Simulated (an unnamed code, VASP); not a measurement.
# BaHg in VASP and in the unnamed code

```xyz
2
Lattice="3.9384 0.0000 0.0000 0.0000 3.9384 0.0000 0.0000 0.0000 3.9384" Properties=species:S:1:pos:R:3 pbc="T T T"
Ba    0.0000    0.0000    0.0000
Hg    1.9692    1.9692    1.9692
```

Alike in both runs: task single point; functional PBEsol; k mesh 4 × 4 × 4; occupations gaussian, width 0.1 eV; no spin polarisation.

|  | VASP | unnamed code |
| --- | --- | --- |
| version | VASP 6.6.1 | unnamed code |
| potentials or method | VASP PAW PBE potentials, release 64 (Ba_sv, Hg) | scalar-relativistic, plane waves, PAW |
| plane-wave cutoff (eV) | 520 | 420 |
| valence electrons in the cell | 22 | 30 |

|  | VASP | unnamed code | unnamed code less VASP |
| --- | --- | --- | --- |
| gap on the k mesh at the Fermi level (eV) | none | none | - |
| pressure (GPa) | 3.8 | 3.2 | -0.63 |

A gap of «none» marks a metal or a gap that the smearing closes. The two sets of potentials don't hold the same shells in valence.

Caveats: the k mesh is coarse (spacing up to 0.40 Å⁻¹), so the values aren't converged; the PAW data sets were made with another functional, which shifts forces and pressure a little (VASP). Spin-orbit coupling is left out, which matters for the levels of Ba, Hg.

Time and hardware:

|  | VASP | unnamed code |
| --- | --- | --- |
| wall time | not given | 0.68 s |
| run on | 1 core | 1 thread |
| processor | Intel Xeon 6975P-C (Granite Rapids) | not recorded |
| launch command | `mpirun -np 1 vasp_std > vasp.out` | `dft run input.yaml --threads 1 --pin off --max-ram 1331MiB --backend cpu --events-out ev --progress --plain --runs-dir out` |

Each run was timed once on a shared host, so it is rough. A time includes anything else that the run computed. The unnamed code was a development build.
